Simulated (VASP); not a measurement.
# MgScAlO4 (R3m) in VASP: single point with PBEsol

Aim: the single point of MgScAlO4 with PBEsol.

All numbers are computed with VASP 6.6.1; they aren't measurements. Logs are shortened: lines on timing, memory, paths and dates and some standing lists are left out, and cuts for length are marked.

## 1. The cell of the first run

Symmetry: R3m, No. 160, trigonal system. The conventional cell has a = 3.240 Å, b = 3.240 Å, c = 24.827 Å, α = 90.00°, β = 90.00°, γ = 120.00°. Mg (site symmetry 3m) has 5 O at 1.95 to 2.40 Å within 2.6 Å. Sc (site symmetry 3m) has 7 O at 2.13 to 2.88 Å within 2.9 Å. Al (site symmetry 3m) has 5 O at 1.85 to 1.87 Å within 2.5 Å. Within 2.5 Å of O (site symmetry 3m) lie 3 Al at 1.87 Å and 1 Mg at 2.40 Å. O (site symmetry 3m) has 1 Al at 1.87 Å and 3 Mg at 1.95 Å within 2.5 Å. O (site symmetry 3m) has 1 Mg at 1.98 Å and 3 Sc at 2.13 Å within 2.6 Å. O (site symmetry 3m) has 1 Al at 1.85 Å and 3 Sc at 2.13 Å within 2.5 Å.

## 2. Single point, PBEsol

INCAR reads:

```
PREC = Accurate
ENCUT = 520
EDIFF = 1E-7
ISMEAR = 0
SIGMA = 0.02
LREAL = F
LASPH = T
NELM = 80
ALGO = Normal
ISIF = 2
LWAVE = F
LCHARG = F
GGA = PS
NBANDS = 29
```

KPOINTS reads:

```
Automatic mesh
0
Gamma
  9 9 9
```

POSCAR reads:

```
MgScAlO4
1.0
    1.6197822848      0.9351817382      8.2756438843
   -1.6197822848      0.9351817382      8.2756438843
    0.0000000000     -1.8703634764      8.2756438843
Mg Sc Al O
1 1 1 4
Direct
    0.7826151588      0.7826151588      0.7826151588
    0.9953320051      0.9953320051      0.9953320051
    0.2133729930      0.2133729930      0.2133729930
    0.8794165108      0.8794165108      0.8794165108
    0.1381043210      0.1381043210      0.1381043210
    0.7028583062      0.7028583062      0.7028583062
    0.2879973651      0.2879973651      0.2879973651
```

Potentials or basis: VASP PAW PBE potentials, release 64 (Mg, Sc_sv, Al, O).

Command:

```
$ cat potpaw_PBE.64/Mg/POTCAR potpaw_PBE.64/Sc_sv/POTCAR potpaw_PBE.64/Al/POTCAR potpaw_PBE.64/O/POTCAR > POTCAR
$ mpirun -np 1 vasp_std > vasp.out
```

OUTCAR:

```text
PREC = Accurate
   ENCUT = 520
   EDIFF = 1E-7
   ISMEAR = 0
   LREAL = F
   LASPH = T
   NELM = 80
   ISIF = 2
   GGA = PS

 ion  position               nearest neighbor table
   1  0.783  0.783  0.783-   5 1.95   5 1.95   5 1.95   6 1.98   4 2.40   3 3.06   3 3.06   3 3.06
                             2 3.53   2 3.53   2 3.53
   2  0.995  0.995  0.995-   7 2.13   7 2.13   7 2.13   6 2.13   6 2.13   6 2.13   1 3.53   1 3.53
                             1 3.53
   3  0.213  0.213  0.213-   7 1.85   5 1.87   4 1.87   4 1.87   4 1.87   1 3.06   1 3.06   1 3.06

   4  0.879  0.879  0.879-   3 1.87   3 1.87   3 1.87   1 2.40
   5  0.138  0.138  0.138-   3 1.87   1 1.95   1 1.95   1 1.95
   6  0.703  0.703  0.703-   1 1.98   2 2.13   2 2.13   2 2.13
   7  0.288  0.288  0.288-   3 1.85   2 2.13   2 2.13   2 2.13

  LATTYP: Found a trigonal (rhomboedric) cell.
 ALAT       =     8.4843704088
 COS(alpha) =     0.9271039419

  Lattice vectors:

 A1 = (   1.6197822848,   0.9351817382,   8.2756438843)
 A2 = (  -1.6197822848,   0.9351817382,   8.2756438843)
 A3 = (   0.0000000000,  -1.8703634764,   8.2756438843)

Analysis of symmetry for initial positions (statically):
=====================================================================
 Subroutine PRICEL returns:
 Original cell was already a primitive cell.

 Routine SETGRP: Setting up the symmetry group for a
 trigonal (rhombohedral) supercell.

 Subroutine GETGRP returns: Found  6 space group operations
 (whereof  6 operations were pure point group operations)
 out of a pool of 12 trial point group operations.

The static configuration has the point symmetry C_3v.

Analysis of symmetry for dynamics (positions and initial velocities):
=====================================================================
 Subroutine PRICEL returns:
 Original cell was already a primitive cell.

 Routine SETGRP: Setting up the symmetry group for a
 trigonal (rhombohedral) supercell.

 Subroutine GETGRP returns: Found  6 space group operations
 (whereof  6 operations were pure point group operations)
 out of a pool of 12 trial point group operations.

The dynamic configuration has the point symmetry C_3v.

 Subroutine INISYM returns: Found  6 space group operations
 (whereof  6 operations are pure point group operations),
 and found     1 'primitive' translations

----------------------------------------------------------------------------------------

                                     Primitive cell

  volume of cell :      75.2152

  direct lattice vectors                    reciprocal lattice vectors
     1.619782285  0.935181738  8.275643884     0.308683460  0.178218479  0.040278840
    -1.619782285  0.935181738  8.275643884    -0.308683460  0.178218479  0.040278840
     0.000000000 -1.870363476  8.275643884     0.000000000 -0.356436957  0.040278840

  length of vectors
     8.484370409  8.484370409  8.484370409     0.358705575  0.358705575  0.358705575

  position of ions in fractional coordinates (direct lattice)
     0.782615159  0.782615159  0.782615159
     0.995332005  0.995332005  0.995332005
     0.213372993  0.213372993  0.213372993
     0.879416511  0.879416511  0.879416511
     0.138104321  0.138104321  0.138104321
     0.702858306  0.702858306  0.702858306
     0.287997365  0.287997365  0.287997365

  ion indices of the primitive-cell ions
   primitive index   ion index
                 1           1
                 2           2
                 3           3
                 4           4
                 5           5
                 6           6
                 7           7

----------------------------------------------------------------------------------------

 KPOINTS: Automatic mesh

Automatic generation of k-mesh.
 Grid dimensions read from file:
 generate k-points for:    9    9    9

 Generating k-lattice:

  Cartesian coordinates                     Fractional coordinates (reciprocal lattice)
     0.034298162  0.019802053  0.004475427     0.111111111  0.000000000  0.000000000
    -0.034298162  0.019802053  0.004475427     0.000000000  0.111111111  0.000000000
     0.000000000 -0.039604106  0.004475427     0.000000000  0.000000000  0.111111111

  Length of vectors
     0.039856175  0.039856175  0.039856175

  Shift w.r.t. Gamma in fractional coordinates (k-lattice)
     0.000000000  0.000000000  0.000000000

 Subroutine IBZKPT returns following result:
 ===========================================

 Found     85 irreducible k-points:

 Following reciprocal coordinates:
            Coordinates               Weight
  0.000000  0.000000  0.000000      1.000000
  0.111111 -0.000000  0.000000      6.000000
  0.222222  0.000000  0.000000      6.000000
  0.333333 -0.000000  0.000000      6.000000
  0.444444  0.000000  0.000000      6.000000
  0.111111  0.111111  0.000000      6.000000
[... 16 lines left out ...]
 -0.333333  0.333333  0.000000      6.000000
  0.444444  0.444444  0.000000      6.000000
 [... further k-points ...]
   k-points           NKPTS =     85   k-points in BZ     NKDIM =     85   number of bands    NBANDS=     29
   number of dos      NEDOS =    301   number of ions     NIONS =      7
   total plane-waves  NPLWV = 262144
   dimension x,y,z NGX =    64 NGY =   64 NGZ =   64
   dimension x,y,z NGXF=   128 NGYF=  128 NGZF=  128
   ions per type =               1   1   1   4
   NGX,Y,Z   is equivalent  to a cutoff of  12.54, 12.54, 12.54 a.u.
   NGXF,Y,Z  is equivalent  to a cutoff of  25.08, 25.08, 25.08 a.u.
 SYSTEM =  unknown system
   PREC   = accura    normal or accurate (medium, high low for compatibility)
   ISTART =      0    job   : 0-new  1-cont  2-samecut
   ICHARG =      2    charge: 1-file 2-atom 10-const
   ISPIN  =      1    spin polarized calculation?
   LNONCOLLINEAR =      F non collinear calculations
   LSORBIT =      F    spin-orbit coupling
   LASPH  =      T    aspherical Exc in radial PAW
   ENCUT  =  520.0 eV  38.22 Ry    6.18 a.u.  15.78 15.78 15.78*2*pi/ulx,y,z
   NELM   =     80;   NELMIN=  2; NELMDL= -5     # of ELM steps
   EDIFF  = 0.1E-06   stopping-criterion for ELM
   LREAL  =      F    real-space projection
   EDIFFG = 0.1E-05   stopping-criterion for IOM
   NSW    =      0    number of steps for IOM
   IBRION =     -1    ionic relax: 0-MD 1-quasi-New 2-CG
   NFREE  =      0    steps in history (QN), initial steepest desc. (CG)
   ISIF   =      2    stress and relaxation
   ISYM   =      2    0-nonsym 1-usesym 2-fastsym
   POTIM  = 0.5000    time-step for ionic-motion
   TEBEG  =    0.0;   TEEND  =   0.0 temperature during run
   PSTRESS=    0.0 pullay stress
   NELECT =      40.0000    total number of electrons
   NUPDOWN=      -1.0000    fix difference up-down
   EMIN   =  10.00;   EMAX   =-10.00  energy-range for DOS
   EFERMI =   0.00;   METHOD = LEGACY
   ISMEAR =     0;   SIGMA  =   0.02  broadening in eV -4-tet -1-fermi 0-gaus
   EFERMI_NEDOS =   21; number of points for ismear=-14 and -15
   IALGO  =     38    algorithm
   IMIX   =      4    mixing-type and parameters
     AMIX     =   0.40;   BMIX     =  1.00
     AMIX_MAG =   1.60;   BMIX_MAG =  1.00
  volume/ion in A,a.u.               =      10.75        72.51
  Fermi-wavevector in a.u.,A,eV,Ry     =   1.326354  2.506446 23.935588  1.759216
  Thomas-Fermi vector in A             =   2.455747
   LORBIT       =      0    0 simple, 1 ext, 2 COOP (PROOUT), +10 PAW based schemes
   GGA     = PS    functional components
   LHFCALC =     F    Hartree Fock is set to
   AEXX    =    0.0000 exact exchange contribution
   IVDW    =     0    specifies the selected vdW correction
   LEPSILON=     F    determine dielectric tensor
   LRPA    =     F    only Hartree local field effects (RPA)
 non-spin polarized calculation
 Gauss-broadening in eV      SIGMA  =   0.02
  energy-cutoff  :      520.00
  volume of cell :       75.22
 maximum number of plane-waves:      2060
   NGX = 31   NGY = 31   NGZ = 31

 number of electron      40.0000001 magnetization

 Free energy of the ion-electron system (eV)
  ---------------------------------------------------
  ext. energy  EPLUGINS =         0.00000000
  ---------------------------------------------------
  free energy    TOTEN  =       -55.36972873 eV

  energy without entropy =      -55.36972873  energy(sigma->0) =      -55.36972873

 E-fermi :   3.3534     XC(G=0): -10.9848

 val. band max:        3.1381292473   @ k =  -0.3333   0.2222  -0.0000
 cond. band min:       7.4088978346   @ k =   0.0000   0.0000   0.0000
 fundamental gap:      4.2707685873
 Fermi energy:         3.3534026107

 k-point     1 :       0.0000    0.0000    0.0000
  band No.  band energies     occupation
      1     -43.7536      2.00000
      2     -22.6607      2.00000
      3     -22.2754      2.00000
      4     -22.2754      2.00000
      5     -15.0263      2.00000
      6     -13.3994      2.00000
[... 21 lines left out ...]
     28      11.9252      0.00000
     29      12.9352      0.00000

 k-point     2 :       0.1111   -0.0000    0.0000
  band No.  band energies     occupation
      1     -43.7468      2.00000
      2     -22.6426      2.00000
      3     -22.3494      2.00000
      4     -22.2874      2.00000
      5     -14.9346      2.00000
      6     -13.3092      2.00000
[... 21 lines left out ...]
     28      12.1827      0.00000
     29      13.4417      0.00000

 k-point     3 :       0.2222    0.0000    0.0000
  band No.  band energies     occupation
      1     -43.7295      2.00000
      2     -22.6013      2.00000
      3     -22.5248      2.00000
      4     -22.3177      2.00000
      5     -14.6878      2.00000
      6     -13.1157      2.00000
[... 638 lines left out ...]
      5     -13.9197      2.00000
      6     -12.9273      2.00000
[... 21 lines left out ...]
     28      13.7727      0.00000
     29      14.0694      0.00000

 k-point    24 :       0.4444    0.4444    0.0000
  band No.  band energies     occupation
      1     -43.6968      2.00000
      2     -22.8530      2.00000
      3     -22.4999      2.00000
      4     -22.3740      2.00000
      5     -14.1122      2.00000
      6     -12.9987      2.00000
[... 21 lines left out ...]
     28      13.0434      0.00000
     29      13.6046      0.00000

 [... further k-points ...]

------------------------ aborting loop because EDIFF is reached ----------------------------------------

  FORCE on cell =-STRESS in cart. coord.  units (eV):
  Direction    XX          YY          ZZ          XY          YZ          ZX
  --------------------------------------------------------------------------------------
  -------------------------------------------------------------------------------------
  Total        0.1838197      0.1838197      0.1305371      0.0000000      0.0000000      0.0000000
  in kB        3.9155885      3.9155885      2.7806031      0.0000000      0.0000000      0.0000000
  external PRESSURE =       3.5372600 kB  Pullay stress =       0.0000000 kB

 VOLUME and BASIS-vectors are now :
 -----------------------------------------------------------------------------
  energy-cutoff  :      520.00
  volume of cell :       75.22
      direct lattice vectors                 reciprocal lattice vectors
     1.619782285  0.935181738  8.275643884     0.308683460  0.178218479  0.040278840
    -1.619782285  0.935181738  8.275643884    -0.308683460  0.178218479  0.040278840
     0.000000000 -1.870363476  8.275643884     0.000000000 -0.356436957  0.040278840

 POSITION                                       TOTAL-FORCE (eV/Angst)
 -----------------------------------------------------------------------------------
      0.00000      0.00000     19.42993         0.000000     -0.000000     -0.005489
      0.00000      0.00000     24.71104         0.000000     -0.000000      0.008047
      0.00000      0.00000      5.29740         0.000000     -0.000000      0.004346
      0.00000      0.00000     21.83321         0.000000     -0.000000     -0.008996
      0.00000      0.00000      3.42871         0.000000     -0.000000     -0.020006
      0.00000      0.00000     17.44982         0.000000      0.000000      0.082609
      0.00000      0.00000      7.15009         0.000000     -0.000000     -0.060511
 -----------------------------------------------------------------------------------
    total drift:                                0.000000      0.000000      0.000682

  FREE ENERGIE OF THE ION-ELECTRON SYSTEM (eV)
  ---------------------------------------------------
  free  energy   TOTEN  =       -55.3697287256 eV

  energy  without entropy=      -55.3697287256  energy(sigma->0) =      -55.36972873
```

Run time: 12 min. Hardware: 1 thread of Intel Xeon Platinum 8375C at 2.90GHz (Ice Lake), shared host; peak memory 0.68 GiB.

What came out:

```yaml
Free_energy: -55.3697 eV
Pressure: 0.4 GPa
Largest_force: 0.083 eV/Å
Band_gap_on_the_k_mesh: 4.27 eV (least direct gap 4.30 eV)
```

Forces on the atoms (eV/Å):
```
Mg   0.000  0.000 -0.005
Sc   0.000  0.000  0.008
Al   0.000  0.000  0.004
O    0.000  0.000 -0.009
O    0.000  0.000 -0.020
O    0.000  0.000  0.083
O    0.000  0.000 -0.061
```

Stress tensor (GPa, compression positive):
```
0.39 0.00 0.00
0.00 0.39 0.00
0.00 0.00 0.28
```

Levels at points of the mesh, in eV from the valence-band top:
| k point | band 18 | band 19 | band 20 | band 21 | band 22 | band 23 |
| --- | --- | --- | --- | --- | --- | --- |
| (0.00, 0.00, 0.00) | -0.23 | -0.23 | -0.02 | 4.27 | 4.97 | 4.97 |

Caveat: the PAW data sets were made with another functional, which shifts forces and pressure a little. A k mesh can miss the band edges.
